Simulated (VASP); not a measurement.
# Al4Ni3Pt (Im-3m) in VASP: a series of runs

Al4Ni3Pt is run at these levels: PBE; tasks: single point, relaxation of cell and atoms.

Everything below comes from runs of VASP 6.6.1. Logs are shortened: lines on timing, memory, paths and dates and some standing lists are left out, and cuts for length are marked.

## 1. The cell of the first run

Symmetry: Im-3m, No. 229, cubic system. The conventional cell has a = 6.023 Å, b = 6.023 Å, c = 6.023 Å, α = 90.00°, β = 90.00°, γ = 90.00°. Al (site symmetry -3m) has 6 Ni at 2.61 Å and 2 Pt at 2.61 Å and 6 Al at 3.01 Å within 3.4 Å. Ni (site symmetry 4/mmm) has 8 Al at 2.61 Å and 4 Ni at 3.01 Å and 2 Pt at 3.01 Å within 3.4 Å. Within 3.4 Å of Pt (site symmetry m-3m) lie 8 Al at 2.61 Å and 6 Ni at 3.01 Å.

## 2. Single point, PBE (13.66 Å³/atom)

File INCAR:

```
SYSTEM = Al4Ni3Pt
  PREC = Accurate
  ENCUT = 600
  EDIFF = 1E-6
  ISMEAR = 0
  SIGMA = 0.1
  LREAL = .False.
  LASPH = .True.
  NELM = 120
  ALGO = Normal
  ISIF = 2
  LWAVE = .False.
  LCHARG = .False.
  GGA = PE
  NBANDS = 36
  GGA_COMPAT = .False.
```

File KPOINTS:

```
Automatic mesh
0
Gamma
  10 10 10
  0 0 0
```

File POSCAR:

```
Al4Ni3Pt
1.0
   -3.0117117633      3.0117117633      3.0117117633
    3.0117117633     -3.0117117633      3.0117117633
    3.0117117633      3.0117117633     -3.0117117633
Al Ni Pt
4 3 1
Direct
    0.0000000000      0.5000000000      0.0000000000
    0.5000000000      0.5000000000      0.5000000000
    0.0000000000      0.0000000000      0.5000000000
    0.5000000000      0.0000000000      0.0000000000
    0.5000000000      0.0000000000      0.5000000000
    0.5000000000      0.5000000000      0.0000000000
    0.0000000000      0.5000000000      0.5000000000
    0.0000000000      0.0000000000      0.0000000000
```

Potentials or basis: VASP PAW PBE potentials, release 64 (Al, Ni, Pt).

On the command line:

```
$ cat potpaw_PBE.64/Al/POTCAR potpaw_PBE.64/Ni/POTCAR potpaw_PBE.64/Pt/POTCAR > POTCAR
$ mpirun -np 1 vasp_std > vasp.out
```

OUTCAR:

```text
SYSTEM = Al4Ni3Pt
   PREC = Accurate
   ENCUT = 600
   EDIFF = 1E-6
   ISMEAR = 0
   LREAL = .False.
   LASPH = .True.
   NELM = 120
   ISIF = 2
   GGA = PE

 ion  position               nearest neighbor table
   1  0.000  0.500  0.000-   5 2.61   6 2.61   7 2.61   8 2.61   7 2.61   8 2.61   6 2.61   5 2.61
                             4 3.01   3 3.01   2 3.01   2 3.01   4 3.01   3 3.01
   2  0.500  0.500  0.500-   5 2.61   6 2.61   7 2.61   8 2.61   6 2.61   5 2.61   7 2.61   8 2.61
                             4 3.01   4 3.01   1 3.01   1 3.01   3 3.01   3 3.01
   3  0.000  0.000  0.500-   5 2.61   6 2.61   7 2.61   8 2.61   8 2.61   7 2.61   5 2.61   6 2.61
                             4 3.01   1 3.01   1 3.01   4 3.01   2 3.01   2 3.01
   4  0.500  0.000  0.000-   5 2.61   6 2.61   7 2.61   8 2.61   5 2.61   6 2.61   8 2.61   7 2.61
                             3 3.01   2 3.01   1 3.01   3 3.01   1 3.01   2 3.01
   5  0.500  0.000  0.500-   1 2.61   2 2.61   3 2.61   4 2.61   4 2.61   2 2.61   3 2.61   1 2.61
                             7 3.01   6 3.01   8 3.01   8 3.01   7 3.01   6 3.01
   6  0.500  0.500  0.000-   1 2.61   2 2.61   3 2.61   4 2.61   2 2.61   4 2.61   1 2.61   3 2.61
                             7 3.01   5 3.01   8 3.01   7 3.01   8 3.01   5 3.01
   7  0.000  0.500  0.500-   1 2.61   2 2.61   3 2.61   4 2.61   1 2.61   3 2.61   2 2.61   4 2.61
                             6 3.01   8 3.01   8 3.01   6 3.01   5 3.01   5 3.01
   8  0.000  0.000  0.000-   1 2.61   2 2.61   3 2.61   4 2.61   3 2.61   1 2.61   4 2.61   2 2.61
                             6 3.01   7 3.01   7 3.01   5 3.01   6 3.01   5 3.01

  LATTYP: Found a body centered cubic cell.
 ALAT       =     6.0234235266

  Lattice vectors:

 A1 = (  -3.0117117633,   3.0117117633,   3.0117117633)
 A2 = (   3.0117117633,  -3.0117117633,   3.0117117633)
 A3 = (   3.0117117633,   3.0117117633,  -3.0117117633)

Analysis of symmetry for initial positions (statically):
=====================================================================
 Subroutine PRICEL returns:
 Original cell was already a primitive cell.

 Routine SETGRP: Setting up the symmetry group for a
 body centered cubic supercell.

 Subroutine GETGRP returns: Found 48 space group operations
 (whereof 48 operations were pure point group operations)
 out of a pool of 48 trial point group operations.

The static configuration has the point symmetry O_h .

Analysis of symmetry for dynamics (positions and initial velocities):
=====================================================================
 Subroutine PRICEL returns:
 Original cell was already a primitive cell.

 Routine SETGRP: Setting up the symmetry group for a
 body centered cubic supercell.

 Subroutine GETGRP returns: Found 48 space group operations
 (whereof 48 operations were pure point group operations)
[... 114 lines left out ...]
   EDIFF  = 0.1E-05   stopping-criterion for ELM
   LREAL  =      F    real-space projection
[... 7 lines left out ...]
   TEBEG  =    0.0;   TEEND  =   0.0 temperature during run
   PSTRESS=    0.0 pullay stress
   NELECT =      52.0000    total number of electrons
   NUPDOWN=      -1.0000    fix difference up-down
   EMIN   =  10.00;   EMAX   =-10.00  energy-range for DOS
   EFERMI =   0.00;   METHOD = LEGACY
   ISMEAR =     0;   SIGMA  =   0.10  broadening in eV -4-tet -1-fermi 0-gaus
   EFERMI_NEDOS =   21; number of points for ismear=-14 and -15
   IALGO  =     38    algorithm
   IMIX   =      4    mixing-type and parameters
     AMIX     =   0.40;   BMIX     =  1.00
     AMIX_MAG =   1.60;   BMIX_MAG =  1.00
  volume/ion in A,a.u.               =      13.66        92.17
  Fermi-wavevector in a.u.,A,eV,Ry     =   1.278132  2.415320 22.226786  1.633623
  Thomas-Fermi vector in A             =   2.410693
   LORBIT       =      0    0 simple, 1 ext, 2 COOP (PROOUT), +10 PAW based schemes
   GGA     = PE    functional components
   LHFCALC =     F    Hartree Fock is set to
   AEXX    =    0.0000 exact exchange contribution
   IVDW    =     0    specifies the selected vdW correction
   LEPSILON=     F    determine dielectric tensor
   LRPA    =     F    only Hartree local field effects (RPA)
 non-spin polarized calculation
 Gauss-broadening in eV      SIGMA  =   0.10
  energy-cutoff  :      600.00
  volume of cell :      109.27
 maximum number of plane-waves:      3673
 NGX is ok and might be reduce to    42
   NGX = 21   NGY = 21   NGZ = 21

 number of electron      52.0000036 magnetization

 Free energy of the ion-electron system (eV)
  ---------------------------------------------------
  ext. energy  EPLUGINS =         0.00000000
  ---------------------------------------------------
  free energy    TOTEN  =       -43.02881145 eV

  energy without entropy =      -43.01129849  energy(sigma->0) =      -43.02005497

 E-fermi :   9.2775     XC(G=0): -11.6953

 val. band max:        9.2638089211   @ k =  -0.4000  -0.4000   0.1000
 cond. band min:       9.2881875421   @ k =   0.3000   0.1000   0.0000
 fundamental gap:      0.0243786209
 Fermi energy:         9.2775158934

 k-point     1 :       0.0000    0.0000    0.0000
  band No.  band energies     occupation
      1      -1.4855      2.00000
      2       3.2012      2.00000
      3       3.2012      2.00000
      4       3.2012      2.00000
      5       4.5730      2.00000
      6       4.5730      2.00000
[... 925 lines left out ...]
     35      14.3466      0.00000
     36      15.1953      0.00000

 [... further k-points ...]
[... 5 lines left out ...]
  --------------------------------------------------------------------------------------
  -------------------------------------------------------------------------------------
  Total       -5.7729295     -5.7729295     -5.7729295      0.0000000     -0.0000000     -0.0000000
  in kB      -84.6460375    -84.6460375    -84.6460375      0.0000000     -0.0000000     -0.0000000
  external PRESSURE =     -84.6460375 kB  Pullay stress =       0.0000000 kB

 VOLUME and BASIS-vectors are now :
 -----------------------------------------------------------------------------
  energy-cutoff  :      600.00
  volume of cell :      109.27
      direct lattice vectors                 reciprocal lattice vectors
    -3.011711763  3.011711763  3.011711763     0.000000000  0.166018543  0.166018543
     3.011711763 -3.011711763  3.011711763     0.166018543  0.000000000  0.166018543
     3.011711763  3.011711763 -3.011711763     0.166018543  0.166018543  0.000000000

 POSITION                                       TOTAL-FORCE (eV/Angst)
 -----------------------------------------------------------------------------------
      1.50586     -1.50586      1.50586        -0.000000      0.000000     -0.000000
      1.50586      1.50586      1.50586        -0.000000      0.000000     -0.000000
      1.50586      1.50586     -1.50586         0.000000      0.000000      0.000000
     -1.50586      1.50586      1.50586        -0.000000      0.000000     -0.000000
      0.00000      3.01171      0.00000         0.000000     -0.000000      0.000000
      0.00000      0.00000      3.01171         0.000000      0.000000      0.000000
      3.01171      0.00000      0.00000        -0.000000     -0.000000     -0.000000
      0.00000      0.00000      0.00000        -0.000000      0.000000     -0.000000
 -----------------------------------------------------------------------------------
    total drift:                               -0.000000     -0.000000      0.000000

  FREE ENERGIE OF THE ION-ELECTRON SYSTEM (eV)
  ---------------------------------------------------
  free  energy   TOTEN  =       -43.0288114549 eV

  energy  without entropy=      -43.0112984909  energy(sigma->0) =      -43.02005497
```

stdout:

```text
POSCAR found type information on POSCAR AlNiPt
 POSCAR found :  3 types and       8 ions
 scaLAPACK will be used
 LDA part: xc-table for (Slater+PW92), standard interpolation
 POSCAR, INCAR and KPOINTS ok, starting setup
 FFT: planning ... GRIDC
 FFT: planning ... GRID_SOFT
 FFT: planning ... GRID
 WAVECAR not read
 entering main loop
```

Run time: 6.5 min. Hardware: 1 thread of Oxide Virtual Turin-like, shared host; peak memory 0.36 GiB.

What came out:

```
Free energy            : -43.0288 eV
Pressure               : -8.5 GPa
Band gap on the k mesh : zero (bands 26 and 27 overlap by 2.49 eV)
```

Caveat: the cell stands under tension; spin-orbit coupling is left out, which moves the levels of the heavy elements.

## 3. Relaxation of cell and atoms, PBE

This run uses another cell than the first one, of 12.93 Å³/atom.

File INCAR:

```
SYSTEM = Al4Ni3Pt
PREC = Accurate
ENCUT = 600
EDIFF = 1E-7
ISMEAR = 0
SIGMA = 0.1
LREAL = .FALSE.
LASPH = .TRUE.
NELM = 120
ALGO = Normal
ISIF = 3
LWAVE = .FALSE.
LCHARG = .FALSE.
GGA = PE
IBRION = 2
NSW = 100
EDIFFG = -0.01
GGA_COMPAT = .FALSE.
NELMIN = 4
```

File KPOINTS:

```
Automatic mesh
0
G
  10 10 10
  0 0 0
```

POSCAR: that of step 2 with these lines changed.

```diff
@@ -2,5 +2,5 @@
 1.0
-   -3.0117117633      3.0117117633      3.0117117633
-    3.0117117633     -3.0117117633      3.0117117633
-    3.0117117633      3.0117117633     -3.0117117633
+   -2.9569994948      2.9569994948      2.9569994948
+    2.9569994948     -2.9569994948      2.9569994948
+    2.9569994948      2.9569994948     -2.9569994948
 Al Ni Pt
```

Potentials or basis: VASP PAW PBE potentials, release 64 (Al, Ni, Pt).

On the command line:

```
$ cat potpaw_PBE.64/Al/POTCAR potpaw_PBE.64/Ni/POTCAR potpaw_PBE.64/Pt/POTCAR > POTCAR
$ mpirun -np 1 vasp_std > vasp.out
```

Run time: 16 min. Hardware: 1 thread of Oxide Virtual Turin-like, shared host; peak memory 0.36 GiB.

It converged, with:

```yaml
Free_energy: -43.2002 eV
Relaxed_volume: 12.88 Å³/atom
Relaxed_cell: a = 5.116 Å, b = 5.116 Å, c = 5.116 Å, α = 109.47°, β = 109.47°, γ = 109.47°
Space_group_after_relaxing_to_0.1_Å: Im-3m (No. 229)
Energy_gained_by_relaxing: 0.1 meV/atom
Ionic_steps: 3
Pressure_after_relaxing: 0.0 GPa
Band_gap_on_the_k_mesh: zero (bands 26 and 27 overlap by 2.67 eV)
```

Step by step:
| step | energy change (eV) | largest force (eV/Å) | pressure (GPa) | volume (Å³) |
| --- | --- | --- | --- | --- |
| 1 | 0.0000 | 0.0000 | -0.58 | 103.42 |
| 2 | -0.0001 | 0.0000 | 0.54 | 102.73 |
| 3 | -0.0007 | 0.0000 | 0.01 | 103.06 |

Final structure:
```
Al Ni Pt
1.0
    -2.95350    2.95350    2.95350
     2.95350   -2.95350    2.95350
     2.95350    2.95350   -2.95350
Al Ni Pt
4 3 1
Cartesian
  1.4767 -1.4767 1.4767
  1.4767 1.4767 1.4767
  1.4767 1.4767 -1.4767
  -1.4767 1.4767 1.4767
  0.0000 2.9535 0.0000
  0.0000 0.0000 2.9535
  2.9535 0.0000 0.0000
  0.0000 0.0000 0.0000
```

Levels at points of the mesh, in eV from the Fermi level:
| k point | band 24 | band 25 | band 26 | band 27 | band 28 | band 29 |
| --- | --- | --- | --- | --- | --- | --- |
| (0.00, 0.00, 0.00) | -1.53 | -1.02 | -1.02 | -0.98 | 0.75 | 1.67 |
| (0.50, 0.00, 0.00) | -1.24 | -0.59 | -0.56 | 0.80 | 1.26 | 2.14 |
| (0.50, 0.50, 0.50) | -0.75 | -0.59 | -0.59 | 1.94 | 1.94 | 1.94 |

Caveat: spin-orbit coupling is left out, which moves the levels of the heavy elements. Spin polarisation is off, so any magnetic state and its effect on volume and gap are missing.

The gap in the log of VASP goes by the Fermi energy; the results here count the filled bands.